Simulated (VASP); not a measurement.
# Ta11N12 (a cell with a defect) in VASP: single point with LDA

Aim: the single point of Ta11N12 (a cell with a defect) with LDA.

Everything below comes from runs of VASP 6.6.1. Logs are shortened: lines on timing, memory, paths and dates and some standing lists are left out, and cuts for length are marked.

## (1) The cell of the first run

The cell holds a defect, 23 atoms: a = 5.208 Å, b = 9.021 Å, c = 5.829 Å, α = 90.00°, β = 90.00°, γ = 90.00°.

## (2) Single point, LDA

Input file INCAR:

```
SYSTEM = Ta11N12
ALGO     = Normal         ! electronic algorithm
EDIFF    = 1E-6           ! SCF threshold, eV
ENCUT    = 520            ! plane-wave cutoff, eV
ISIF     = 2              ! what is computed and relaxed
ISMEAR   = -1             ! smearing method
LASPH    = .True.         ! aspherical terms in the spheres
LCHARG   = .True.         ! write CHGCAR
LELF     = .True.         ! ELF
LREAL    = Auto         
LVHAR    = .True.       
LWAVE    = .False.        ! write WAVECAR
NBANDS   = 108            ! bands
NELECT   = 182.0        
NELM     = 80             ! most SCF steps
PREC     = Accurate       ! precision mode
SIGMA    = 0.05           ! smearing width, eV
```

Input file KPOINTS:

```
k-points
0
Gamma
  2 1 2
  0 0 0
```

Input file POSCAR:

```
Ta11N12
1.0
   -2.6042477563     -4.5106891407      0.0000000000
    7.8127427563     -4.5106894221      0.0000000000
    0.0000000000      0.0000000000      5.8294960000
Ta N
11 12
Direct
    0.4980292479      0.5000000000      0.0000000000
   -0.0020319931      0.3349133254      0.2479620911
   -0.0020319931      0.6650866746      0.2479620911
    0.4974380451      0.5000000000      0.5000000000
   -0.0020319931      0.3349133254      0.7520379089
   -0.0020319931      0.6650866746      0.7520379089
   -0.0009049323      0.0000000000     -0.5000000000
    0.5046356893      0.8353992652      0.2466783604
    0.5046356893      0.1646007348      0.2466783604
    0.5046356893      0.8353992652      0.7533216396
    0.5046356893      0.1646007348      0.7533216396
    0.2989562842      0.6949718250      0.0000000000
    0.8924417149      0.5000000000      0.0000000000
    0.2989562842      0.3050281750      0.0000000000
    0.3024042206      0.6954956364      0.5000000000
    0.8880075812      0.5000000000      0.5000000000
    0.3024042206      0.3045043636      0.5000000000
    0.7992168856      0.2041809864      0.0000000000
    0.4121287432      0.0000000000      0.0000000000
    0.7992168856      0.7958190136      0.0000000000
    0.8074203099      0.1919953826      0.5000000000
    0.3864503346      0.0000000000      0.5000000000
    0.8074203099      0.8080046174      0.5000000000
```

Potentials or basis: VASP PAW LDA potentials, release 64 (Ta_pv, N).

Command:

```
cat potpaw_LDA.64/Ta_pv/POTCAR potpaw_LDA.64/N/POTCAR > POTCAR
mpirun -np 1 vasp_std > vasp.out
```

OUTCAR:

```text
SYSTEM = Ta11N12
   EDIFF = 1E-6
   ENCUT = 520
   ISIF = 2
   ISMEAR = -1
   LASPH = .True.
   LREAL = Auto
   NELECT = 182.0
   NELM = 80
   PREC = Accurate

 ion  position               nearest neighbor table
   1  0.498  0.500  0.000-  14 2.04  12 2.04  13 2.05   4 2.91   4 2.91   3 3.33   6 3.33   5 3.33
                             2 3.33   2 3.33   5 3.33   3 3.33   6 3.33   8 3.35  10 3.35   9 3.35
   2  0.998  0.335  0.248-  18 2.13  13 2.15  14 2.15  16 2.17  17 2.18  21 2.19   5 2.89   5 2.94
                             3 2.98   9 2.99   9 3.05   1 3.33   1 3.33   4 3.34   4 3.34   7 3.36
   3  0.998  0.665  0.248-  20 2.13  13 2.15  12 2.15  16 2.17  15 2.18  23 2.19   6 2.89   6 2.94
                             2 2.98   8 2.99   8 3.05   1 3.33   1 3.33   4 3.34   4 3.34   7 3.36
   4  0.497  0.500  0.500-  16 2.03  17 2.04  15 2.04   1 2.91   1 2.91   2 3.34   5 3.34   3 3.34
                             6 3.34   6 3.34   3 3.34   2 3.34   5 3.34   8 3.37  10 3.37   9 3.37
   5  0.998  0.335  0.752-  18 2.13  13 2.15  14 2.15  16 2.17  17 2.18  21 2.19   2 2.89   2 2.94
                             6 2.98  11 2.99  11 3.05   1 3.33   1 3.33   4 3.34   4 3.34   7 3.36
   6  0.998  0.665  0.752-  20 2.13  13 2.15  12 2.15  16 2.17  15 2.18  23 2.19   3 2.89   3 2.94
                             5 2.98  10 2.99  10 3.05   1 3.33   1 3.33   4 3.34   4 3.34   7 3.36
   7  0.999  0.000  0.500-  23 2.00  21 2.00  22 2.02  10 3.32   8 3.32  11 3.32   9 3.32   6 3.36
                             3 3.36   2 3.36   5 3.36  11 3.36   9 3.36   8 3.36  10 3.36
   8  0.505  0.835  0.247-  19 2.12  20 2.13  23 2.17  22 2.18  12 2.20  15 2.21  10 2.88  10 2.95
                             9 2.97   3 2.99   3 3.05   7 3.32   1 3.35   7 3.36   4 3.37
   9  0.505  0.165  0.247-  19 2.12  18 2.13  21 2.17  22 2.18  14 2.20  17 2.21  11 2.88  11 2.95
                             8 2.97   2 2.99   2 3.05   7 3.32   1 3.35   7 3.36   4 3.37
  10  0.505  0.835  0.753-  19 2.12  20 2.13  23 2.17  22 2.18  12 2.20  15 2.21   8 2.88   8 2.95
                            11 2.97   6 2.99   6 3.05   7 3.32   1 3.35   7 3.36   4 3.37
  11  0.505  0.165  0.753-  19 2.12  18 2.13  21 2.17  22 2.18  14 2.20  17 2.21   9 2.88   9 2.95
                            10 2.97   5 2.99   5 3.05   7 3.32   1 3.35   7 3.36   4 3.37
  12  0.299  0.695  0.000-   1 2.04   3 2.15   6 2.15   8 2.20  10 2.20
  13  0.892  0.500  0.000-   1 2.05   3 2.15   6 2.15   5 2.15   2 2.15
  14  0.299  0.305  0.000-   1 2.04   2 2.15   5 2.15   9 2.20  11 2.20
  15  0.302  0.695  0.500-   4 2.04   3 2.18   6 2.18   8 2.21  10 2.21
  16  0.888  0.500  0.500-   4 2.03   3 2.17   6 2.17   5 2.17   2 2.17
  17  0.302  0.305  0.500-   4 2.04   2 2.18   5 2.18   9 2.21  11 2.21
  18  0.799  0.204  0.000-   9 2.13  11 2.13   2 2.13   5 2.13
  19  0.412  0.000  0.000-   9 2.12  11 2.12  10 2.12   8 2.12
  20  0.799  0.796  0.000-   8 2.13  10 2.13   3 2.13   6 2.13
  21  0.807  0.192  0.500-   7 2.00   9 2.17  11 2.17   5 2.19   2 2.19
  22  0.386  0.000  0.500-   7 2.02   9 2.18  11 2.18  10 2.18   8 2.18
  23  0.807  0.808  0.500-   7 2.00   8 2.17  10 2.17   6 2.19   3 2.19

  LATTYP: Found a simple orthorhombic cell.
 ALAT       =     5.2084952626
 B/A-ratio  =     1.1192284347
 C/A-ratio  =     1.7320508048

  Lattice vectors:

 A1 = (   2.6042477563,   4.5106891407,   0.0000000000)
 A2 = (   0.0000000000,   0.0000000000,   5.8294960000)
 A3 = (   7.8127427563,  -4.5106894221,   0.0000000000)

Analysis of symmetry for initial positions (statically):
=====================================================================
 Subroutine PRICEL returns:
 Original cell was already a primitive cell.

 Routine SETGRP: Setting up the symmetry group for a
 simple orthorhombic supercell.

 Subroutine GETGRP returns: Found  4 space group operations
 (whereof  4 operations were pure point group operations)
 out of a pool of  8 trial point group operations.

The static configuration has the point symmetry C_2v.

Analysis of symmetry for dynamics (positions and initial velocities):
=====================================================================
 Subroutine PRICEL returns:
 Original cell was already a primitive cell.

 Routine SETGRP: Setting up the symmetry group for a
 simple orthorhombic supercell.

 Subroutine GETGRP returns: Found  4 space group operations
 (whereof  4 operations were pure point group operations)
 out of a pool of  8 trial point group operations.

The dynamic configuration has the point symmetry C_2v.

 Subroutine INISYM returns: Found  4 space group operations
 (whereof  4 operations are pure point group operations),
 and found     1 'primitive' translations

----------------------------------------------------------------------------------------

                                     Primitive cell

  volume of cell :     273.9152
[... 70 lines left out ...]
  Cartesian coordinates                     Fractional coordinates (reciprocal lattice)
    -0.047998510 -0.083135853  0.000000000     0.500000000  0.000000000  0.000000000
     0.095997014 -0.055423905  0.000000000     0.000000000  1.000000000  0.000000000
     0.000000000  0.000000000  0.085770708     0.000000000  0.000000000  0.500000000

  Length of vectors
     0.095997015  0.110847806  0.085770708

  Shift w.r.t. Gamma in fractional coordinates (k-lattice)
     0.000000000  0.000000000  0.000000000

 Subroutine IBZKPT returns following result:
 ===========================================

 Found      4 irreducible k-points:

 Following reciprocal coordinates:
            Coordinates               Weight
  0.000000  0.000000  0.000000      1.000000
  0.500000  0.000000  0.000000      1.000000
  0.000000  0.000000  0.500000      1.000000
  0.500000  0.000000  0.500000      1.000000
   k-points           NKPTS =      4   k-points in BZ     NKDIM =      4   number of bands    NBANDS=    108
   number of dos      NEDOS =    301   number of ions     NIONS =     23
   total plane-waves  NPLWV = 134400
   dimension x,y,z NGX =    40 NGY =   70 NGZ =   48
   dimension x,y,z NGXF=    80 NGYF=  140 NGZF=   96
   ions per type =              11  12
   NGX,Y,Z   is equivalent  to a cutoff of  12.77, 12.90, 13.69 a.u.
   NGXF,Y,Z  is equivalent  to a cutoff of  25.53, 25.80, 27.38 a.u.
 SYSTEM =  Ta11N12
   PREC   = accura    normal or accurate (medium, high low for compatibility)
   ISTART =      0    job   : 0-new  1-cont  2-samecut
   ICHARG =      2    charge: 1-file 2-atom 10-const
   ISPIN  =      1    spin polarized calculation?
   LNONCOLLINEAR =      F non collinear calculations
   LSORBIT =      F    spin-orbit coupling
   LASPH  =      T    aspherical Exc in radial PAW
   ENCUT  =  520.0 eV  38.22 Ry    6.18 a.u.   9.68 16.77 10.84*2*pi/ulx,y,z
   NELM   =     80;   NELMIN=  2; NELMDL= -5     # of ELM steps
   EDIFF  = 0.1E-05   stopping-criterion for ELM
   LREAL  =      T    real-space projection
   EDIFFG = 0.1E-04   stopping-criterion for IOM
   NSW    =      0    number of steps for IOM
   IBRION =     -1    ionic relax: 0-MD 1-quasi-New 2-CG
   NFREE  =      0    steps in history (QN), initial steepest desc. (CG)
   ISIF   =      2    stress and relaxation
   ISYM   =      2    0-nonsym 1-usesym 2-fastsym
   POTIM  = 0.5000    time-step for ionic-motion
   TEBEG  =    0.0;   TEEND  =   0.0 temperature during run
   PSTRESS=    0.0 pullay stress
   NELECT =     182.0000    total number of electrons
   NUPDOWN=      -1.0000    fix difference up-down
   EMIN   =  10.00;   EMAX   =-10.00  energy-range for DOS
   EFERMI =   0.00;   METHOD = LEGACY
   ISMEAR =    -1;   SIGMA  =   0.05  broadening in eV -4-tet -1-fermi 0-gaus
   EFERMI_NEDOS =   21; number of points for ismear=-14 and -15
   IALGO  =     38    algorithm
   IMIX   =      4    mixing-type and parameters
     AMIX     =   0.40;   BMIX     =  1.00
     AMIX_MAG =   1.60;   BMIX_MAG =  1.00
  volume/ion in A,a.u.               =      11.91        80.37
  Fermi-wavevector in a.u.,A,eV,Ry     =   1.428543  2.699554 27.765876  2.040734
  Thomas-Fermi vector in A             =   2.548593
   LORBIT       =      0    0 simple, 1 ext, 2 COOP (PROOUT), +10 PAW based schemes
   GGA     = CA    functional components
   LHFCALC =     F    Hartree Fock is set to
   AEXX    =    0.0000 exact exchange contribution
   IVDW    =     0    specifies the selected vdW correction
   LEPSILON=     F    determine dielectric tensor
   LRPA    =     F    only Hartree local field effects (RPA)
 non-spin polarized calculation
  energy-cutoff  :      520.00
  volume of cell :      273.92
 maximum number of plane-waves:      7436
 NGX is ok and might be reduce to    40
   NGX = 19   NGY = 33   NGZ = 21

 number of electron     182.0000019 magnetization

 Free energy of the ion-electron system (eV)
  ---------------------------------------------------
  ext. energy  EPLUGINS =         0.00000000
  ---------------------------------------------------
  free energy    TOTEN  =      -270.98162985 eV

  energy without entropy =     -270.92422115  energy(sigma->0) =     -270.95292550

 E-fermi :   6.8141     XC(G=0): -12.8062

 val. band max:        6.7872602207   @ k =   0.0000   0.0000   0.5000
 cond. band min:       6.8335639855   @ k =   0.0000   0.0000   0.5000
 fundamental gap:      0.0463037647
 Fermi energy:         6.8140673566

 k-point     1 :       0.0000    0.0000    0.0000
  band No.  band energies     occupation
      1     -28.9928      2.00000
      2     -28.9435      2.00000
      3     -28.8362      2.00000
      4     -28.7689      2.00000
      5     -28.7364      2.00000
      6     -28.6897      2.00000
[... 413 lines left out ...]
    102       9.1179      0.00000
    103       9.1584      0.00000
 [bands above 103 left out]

------------------------ aborting loop because EDIFF is reached ----------------------------------------

  FORCE on cell =-STRESS in cart. coord.  units (eV):
  Direction    XX          YY          ZZ          XY          YZ          ZX
  --------------------------------------------------------------------------------------
  -------------------------------------------------------------------------------------
  Total       -8.2217059     -8.7320804    -12.1489956     -0.4419973     -0.0000000      0.0000000
  in kB      -48.0901729    -51.0754408    -71.0615660     -2.5853182     -0.0000000      0.0000000
  external PRESSURE =     -56.7423932 kB  Pullay stress =       0.0000000 kB

 VOLUME and BASIS-vectors are now :
 -----------------------------------------------------------------------------
  energy-cutoff  :      520.00
  volume of cell :      273.92
      direct lattice vectors                 reciprocal lattice vectors
    -2.604247756 -4.510689141  0.000000000    -0.095997020 -0.166271705  0.000000000
     7.812742756 -4.510689422  0.000000000     0.095997014 -0.055423905  0.000000000
     0.000000000  0.000000000  5.829496000     0.000000000  0.000000000  0.171541416

 POSITION                                       TOTAL-FORCE (eV/Angst)
 -----------------------------------------------------------------------------------
      2.60938     -4.50180      0.00000         0.003336      0.005778     -0.000000
      0.01764     -6.01221      1.44549         0.008292     -0.019448      0.016093
      2.59720     -7.50152      1.44549        -0.020989     -0.002543      0.016093
      2.61092     -4.49913      2.91475        -0.012252     -0.021221     -0.000000
      0.01764     -6.01221      4.38400         0.008292     -0.019448     -0.016093
      2.59720     -7.50152      4.38400        -0.020989     -0.002543     -0.016093
[... 15 lines left out ...]
     -1.00641     -1.74316      2.91475        -0.015404     -0.026680     -0.000000
      4.21001     -7.28668      2.91475        -0.014473      0.027327     -0.000000
 -----------------------------------------------------------------------------------
    total drift:                                0.002815      0.004876     -0.000000

  FREE ENERGIE OF THE ION-ELECTRON SYSTEM (eV)
  ---------------------------------------------------
  free  energy   TOTEN  =      -270.9816298476 eV

  energy  without entropy=     -270.9242211523  energy(sigma->0) =     -270.95292550
```

It took 5.3 min on 1 thread of Intel Xeon Platinum 8259CL at 2.50GHz (Skylake/Cascade Lake), shared host; peak memory 0.32 GiB.

What came out:

```yaml
Free_energy: -270.9816 eV
Largest_force: 0.067 eV/Å
```

Forces in eV/Å, atoms in the order of the input:
```
Ta   0.003  0.006  0.000
Ta   0.008 -0.019  0.016
Ta  -0.021 -0.003  0.016
Ta  -0.012 -0.021  0.000
Ta   0.008 -0.019 -0.016
Ta  -0.021 -0.003 -0.016
Ta   0.013  0.022  0.000
Ta   0.014 -0.012  0.027
Ta  -0.018  0.006  0.027
Ta   0.014 -0.012 -0.027
Ta  -0.018  0.006 -0.027
N    0.012 -0.009  0.000
N    0.007  0.013  0.000
N   -0.014  0.006  0.000
N    0.044  0.003  0.000
N   -0.007 -0.012  0.000
N   -0.019  0.040  0.000
N   -0.066  0.011  0.000
N    0.028  0.048  0.000
N    0.042 -0.052  0.000
N    0.031  0.001  0.000
N   -0.015 -0.027  0.000
N   -0.014  0.027  0.000
```

Caveat: the k points lie up to 0.70 Å⁻¹ apart; the cell carries a net charge on a neutralising background, which shifts energy and pressure; the cell is charged against a uniform background, so pressure and absolute levels hang on convention; spin-orbit coupling is left out, which moves the levels of the heavy elements.
